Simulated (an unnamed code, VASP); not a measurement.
# Cross-check of LaCo2P2 between VASP and the unnamed code

One calculation is typed for both programs; each brings its own data sets and cutoff. How far apart do they land? The cell is taken from a series of VASP runs on this material, whose earlier steps may have relaxed, scaled or displaced it; both programs get it as it stands. Other levels of theory on this material are compared in a session of their own.

Program: the unnamed code. Level of theory: plane waves, with VASP 6.6.1 beside it; single point at PBEsol, DFT+U. Results are calculated unless marked as measured.

### Step 1. The structure

The structure is tetragonal, space group I4/mmm (No. 139). The conventional cell has a = 3.800 Å, b = 3.800 Å, c = 11.014 Å, α = 90.00°, β = 90.00°, γ = 90.00°. Nearest to La lie 8 P at 3.15 Å and 8 Co at 3.35 Å. Co has 4 P at 2.20 Å and 4 Co at 2.69 Å and 4 La at 3.35 Å nearest. Nearest to P lie 4 Co at 2.20 Å and 4 La at 3.15 Å. Farther neighbours are not listed.

Coordinates:

```cif
data_structure
_symmetry_space_group_name_H-M 'I4/mmm'
_symmetry_Int_Tables_number 139
_cell_length_a 3.8004
_cell_length_b 3.8004
_cell_length_c 11.0141
_cell_angle_alpha 90.000
_cell_angle_beta 90.000
_cell_angle_gamma 90.000
_cell_volume 159.08
loop_
_atom_site_label
_atom_site_type_symbol
_atom_site_symmetry_multiplicity
_atom_site_Wyckoff_symbol
_atom_site_fract_x
_atom_site_fract_y
_atom_site_fract_z
_atom_site_occupancy
La1 La 2 a 0.00000 0.00000 0.00000 1
Co1 Co 4 d 0.50000 0.00000 0.25000 1
P1 P 4 e 0.50000 0.50000 0.14965 1
```

### Step 2. VASP: single point, PBEsol, DFT+U

A single point gives forces, pressure and levels at one fixed geometry, so differences don't come from the geometry; what else differs is listed under the comparison.

Lines of VASP's logs that name or quote its potential files are left out.

The input, INCAR:

```
SYSTEM = LaCo2P2
PREC = Accurate
ENCUT = 400
EDIFF = 1E-06
NELM = 150
ISMEAR = 1
SIGMA = 0.15
LREAL = .FALSE.
ALGO = Normal
GGA = PS
NBANDS = 28
ISPIN = 2
MAGMOM = 0 2 2 0 0
LDAU = .TRUE.
LDAUTYPE = 2
LDAUL = -1 2 -1
LDAUU = 0 1 0
LDAUJ = 0 0 0
LDAUPRINT = 1
LASPH = .TRUE.
LMAXMIX = 6
AMIX = 0.2
BMIX = 1E-04
AMIX_MAG = 0.8
BMIX_MAG = 1E-04
LORBIT = 11
LWAVE = .FALSE.
LCHARG = .FALSE.
KPAR = 4
```

The input, POSCAR:

```
LaCo2P2
1.0
   -1.9001893235      1.9001893235      5.5070500327
    1.9001893235     -1.9001893235      5.5070500327
    1.9001893235      1.9001893235     -5.5070500327
La Co P
1 2 2
Direct
    0.0000000000      0.0000000000      0.0000000000
    0.2500000000      0.7500000000      0.5000000000
    0.7500000000      0.2500000000      0.5000000000
    0.6496509100      0.6496509100      0.0000000000
    0.3503490900      0.3503490900      0.0000000000
```

The input, KPOINTS:

```
Automatic mesh
0
Gamma
12 12 12
0 0 0
```

The projector-augmented-wave data sets are La, Co and P (PBE family, release 64).

Launch:

```console
$ mpirun -np 4 vasp_std
```

Numbers of over 12 decimals in the logs are rounded to 6 here.

Log:

```text
[banner, memory and clock lines left out]
running    4 mpi-ranks, on    1 nodes
 distrk:  each k-point on    1 cores,    4 groups
 distr:  one band on    1 cores,    1 groups

 POSCAR found type information on POSCAR LaCoP
 POSCAR found :  3 types and       5 ions
|                                                                             |
|               ----> ADVICE to this user running VASP <----                  |
|                                                                             |
|     You enforced a specific xc type in the INCAR file but a different       |
|     [... a line on the potential file left out ...]
|     I HOPE YOU KNOW WHAT YOU ARE DOING!                                     |
|                                                                             |

 LDA part: xc-table for (Slater+PW92), standard interpolation
 POSCAR, INCAR and KPOINTS ok, starting setup
 FFT: planning ... GRIDC
 FFT: planning ... GRID_SOFT
 FFT: planning ... GRID
 WAVECAR not read
 entering main loop
       N       E                     dE             d eps       ncg     rms          rms(c)
DAV:   1     0.270286484327E+03    0.27029E+03   -0.12705E+04 18896   0.156E+03
DAV:   2     0.612092901128E+01   -0.26417E+03   -0.24628E+03 19576   0.300E+02
DAV:   3    -0.363819932880E+02   -0.42503E+02   -0.40074E+02 24760   0.131E+02
DAV:   4    -0.398868349906E+02   -0.35048E+01   -0.33639E+01 33236   0.396E+01
DAV:   5    -0.400427937635E+02   -0.15596E+00   -0.15434E+00 28564   0.745E+00    0.252E+01
DAV:   6    -0.423958690902E+02   -0.23531E+01   -0.11831E+02 32120   0.111E+02    0.263E+01
DAV:   7    -0.358148635738E+02    0.65810E+01   -0.27937E+01 27716   0.672E+01    0.975E+00
DAV:   8    -0.361045045915E+02   -0.28964E+00   -0.94300E+00 32832   0.187E+01    0.723E+00
DAV:   9    -0.360031153044E+02    0.10139E+00   -0.15996E+00 31436   0.111E+01    0.218E+00
DAV:  10    -0.359569242051E+02    0.46191E-01   -0.24818E-01 33928   0.423E+00    0.129E+00
DAV:  11    -0.359509092432E+02    0.60150E-02   -0.35418E-02 30028   0.136E+00    0.641E-01
DAV:  12    -0.359513873614E+02   -0.47812E-03   -0.70249E-03 33080   0.641E-01    0.363E-01
DAV:  13    -0.359519547848E+02   -0.56742E-03   -0.20679E-03 31776   0.340E-01    0.195E-01
DAV:  14    -0.359521991900E+02   -0.24441E-03   -0.10984E-03 31224   0.252E-01    0.849E-02
DAV:  15    -0.359522987731E+02   -0.99583E-04   -0.32393E-04 34944   0.114E-01    0.527E-02
DAV:  16    -0.359523431459E+02   -0.44373E-04   -0.89069E-05 32728   0.614E-02    0.315E-02
DAV:  17    -0.359523540543E+02   -0.10908E-04   -0.36698E-05 34360   0.417E-02    0.203E-02
DAV:  18    -0.359523599706E+02   -0.59163E-05   -0.35275E-05 30088   0.394E-02    0.133E-02
DAV:  19    -0.359523607233E+02   -0.75278E-06   -0.91070E-06 28932   0.266E-02
   1 F= -.35952361E+02 E0= -.35952409E+02  d E =0.144628E-03  mag=     1.1294
```

From OUTCAR (step 2):

```text
ion  position               nearest neighbor table
   1  0.000  0.000  0.000-   4 3.15   4 3.15   5 3.15   4 3.15   5 3.15   5 3.15   4 3.15   5 3.15
                             2 3.35   3 3.35   3 3.35   2 3.35   3 3.35   2 3.35   2 3.35   3 3.35
   2  0.250  0.750  0.500-   5 2.20   4 2.20   5 2.20   4 2.20   3 2.69   3 2.69   3 2.69   3 2.69
                             1 3.35   1 3.35   1 3.35   1 3.35
   3  0.750  0.250  0.500-   5 2.20   4 2.20   5 2.20   4 2.20   2 2.69   2 2.69   2 2.69   2 2.69
                             1 3.35   1 3.35   1 3.35   1 3.35
   4  0.650  0.650  0.000-   2 2.20   3 2.20   2 2.20   3 2.20   1 3.15   1 3.15   1 3.15   1 3.15

  LATTYP: Found a body centered tetragonal cell.
 ALAT       =     3.8003786470
 C/A-ratio  =     2.8981586017

 Subroutine GETGRP returns: Found 16 space group operations
 (whereof 16 operations were pure point group operations)

The static configuration has the point symmetry D_4h.

 Found    163 irreducible k-points:

   k-points           NKPTS =    163   k-points in BZ     NKDIM =    163   number of bands    NBANDS=     28

   dimension x,y,z NGX =    40 NGY =   40 NGZ =   40
   dimension x,y,z NGXF=    80 NGYF=   80 NGZF=   80

   ENCUT  =  400.0 eV  29.40 Ry    5.42 a.u.   9.99  9.99  9.99*2*pi/ulx,y,z

   NELECT =      39.0000    total number of electrons

 k-points in reciprocal lattice and weights: Automatic mesh
   0.00000000  0.00000000  0.00000000       0.001
   0.08333333  0.00000000 -0.00000000       0.005
   0.16666667  0.00000000  0.00000000       0.005
   0.25000000  0.00000000 -0.00000000       0.005
   0.33333333 -0.00000000  0.00000000       0.005
   0.41666667  0.00000000 -0.00000000       0.005
   0.50000000  0.00000000 -0.00000000       0.002
   0.08333333  0.08333333 -0.00000000       0.005
   0.16666667  0.08333333 -0.00000000       0.009
[...]
o =  0.8065  v =  0.0000  0.9269 -0.0000 -0.3753  0.0000  0.0000  0.0000  0.0000  0.0000  0.0000      0.0000  0.0000  0.0000  0.0000  0.0000  0.0000  0.0000  0.0000  0.0000  0.0000
  o =  0.8545  v =  1.0000  0.0000  0.0000  0.0000  0.0000  0.0000  0.0000  0.0000  0.0000  0.0000      0.0000  0.0000  0.0000  0.0000  0.0000  0.0000  0.0000  0.0000  0.0000  0.0000

 average (electrostatic) potential at core
       1 -93.7532       2 -78.2368       3 -78.2368       4 -78.7885       5 -78.7885

 E-fermi :   9.8992

 spin component 1
 k-point     1 :       0.0000    0.0000    0.0000
  band No.  band energies     occupation
    ...
     16       8.4969      1.00000
     17       8.7460      1.00000
     18       8.7460      1.00000
     19       8.9234      1.00000
     20       9.1887      1.00000
     21      11.4462     -0.00000
     22      11.4462     -0.00000
     23      11.9254     -0.00000
     24      12.0900     -0.00000
     25      12.3984     -0.00000
    ...

 k-point     2 :       0.0833    0.0000   -0.0000
  band No.  band energies     occupation
    ...
     16       8.4596      1.00000
     17       8.6099      1.00000
     18       8.6909      1.00000
     19       9.0741      1.00000
     20       9.2495      1.00000
     21      11.3359     -0.00000
     22      11.3489     -0.00000
     23      11.9916     -0.00000
     24      12.0997     -0.00000
     25      12.3937     -0.00000
    ...

 k-point     3 :       0.1667    0.0000    0.0000
  band No.  band energies     occupation
    ...
     16       8.3447      1.00000
     17       8.4006      1.00000
     18       8.5606      1.00000
     19       9.3277      1.00000
     20       9.3334      1.00000
     21      11.0591     -0.00000
     22      11.2607     -0.00000
     23      12.1002     -0.00000
     24      12.1137     -0.00000
     25      12.3811     -0.00000
    ...

 k-point     4 :       0.2500    0.0000   -0.0000
  band No.  band energies     occupation
    ...
     16       8.1587      1.00000
     17       8.2110      1.00000
     18       8.4662      1.00000
     19       9.3166      1.00000
     20       9.6261      1.01364
     21      10.7617     -0.00000
     22      11.4596     -0.00000
     23      11.9032     -0.00000
     24      12.1644     -0.00000
     25      12.3685     -0.00000
    ...

 k-point     5 :       0.3333   -0.0000    0.0000
  band No.  band energies     occupation
    ...
     16       7.9260      1.00000
     17       8.1181      1.00000
     18       8.4069      1.00000
     19       9.3753      1.00000
     20       9.8667      0.67889
     21      10.6359     -0.00000
     22      11.4204     -0.00000
     23      11.8154     -0.00000
     24      12.2214     -0.00000
     25      12.3723     -0.00000
    ...

 k-point     6 :       0.4167    0.0000   -0.0000
  band No.  band energies     occupation
    ...
     15       7.6479      1.00000
     16       7.7393      1.00000
     17       8.0672      1.00000
     18       8.2752      1.00000
     19       9.6864      1.03105
     20       9.9050      0.46754
     21      10.7986     -0.00000
     22      10.8418     -0.00000
     23      12.0558     -0.00000
     24      12.2611     -0.00000
    ...

  Total       -2.3566193     -2.3566193     -2.0709432     -0.0000000      0.0000000      0.0000000
  in kB      -47.4708770    -47.4708770    -41.7163215     -0.0000000      0.0000000      0.0000000
  external PRESSURE =     -45.5526918 kB  Pullay stress =       0.0000000 kB

  energy-cutoff  :      400.00
  volume of cell :       79.54
      direct lattice vectors                 reciprocal lattice vectors
    -1.900189324  1.900189324  5.507050033     0.000000000  0.263131675  0.090792711
     1.900189324 -1.900189324  5.507050033     0.263131675  0.000000000  0.090792711
     1.900189324  1.900189324 -5.507050033     0.263131675  0.263131675  0.000000000

 POSITION                                       TOTAL-FORCE (eV/Angst)
 -----------------------------------------------------------------------------------
      0.00000      0.00000      0.00000         0.000000      0.000000      0.000000
      1.90019      0.00000      2.75353         0.000000      0.000000      0.000000
      0.00000      1.90019      2.75353         0.000000      0.000000     -0.000000
      0.00000      0.00000      7.15532        -0.000000     -0.000000     -0.130685
      0.00000      0.00000      3.85878        -0.000000     -0.000000      0.130685
 -----------------------------------------------------------------------------------
    total drift:                               -0.000000     -0.000000     -0.000000

  FREE ENERGIE OF THE ION-ELECTRON SYSTEM (eV)
  ---------------------------------------------------
  free  energy   TOTEN  =       -35.9523607233 eV

  energy  without entropy=      -35.9525053517  energy(sigma->0) =      -35.95240893

 total charge
# of ion       s       p       d       f       tot
--------------------------------------------------
    1        2.022   5.630   0.743   0.161   8.556
    2        0.459   0.603   7.541   0.000   8.602
    3        0.459   0.603   7.541   0.000   8.602
    4        1.021   1.461   0.000   0.000   2.482
    5        1.021   1.461   0.000   0.000   2.482
--------------------------------------------------
tot          4.981   9.758  15.825   0.161  30.725

 magnetization (x)
# of ion       s       p       d       f       tot
--------------------------------------------------
    1       -0.001   0.000   0.007  -0.002   0.004
    2        0.008  -0.004   0.561   0.000   0.565
    3        0.008  -0.004   0.561   0.000   0.565
    4        0.002   0.007   0.000   0.000   0.008
    5        0.002   0.007   0.000   0.000   0.008
--------------------------------------------------
tot          0.019   0.005   1.129  -0.002   1.151

[... 6 further parts left out ...]
```

The run ends at a pressure of -4.56 GPa, with forces up to 0.13 eV/Å.

(Part 1 of 2 ends here.)

[Lines on the potential files, build, host, timing and source positions are cut from VASP's logs without a mark.]

[Logs are printed without paths, hosts, clocks, repeated set-up lines and the standing remarks that a program may print on its own settings, such as how far it seeks lower states.]

[Hosts, paths, dates, database ids (printed as entryN), source tags and the programs' standing remarks are cut or masked in the printed files.]
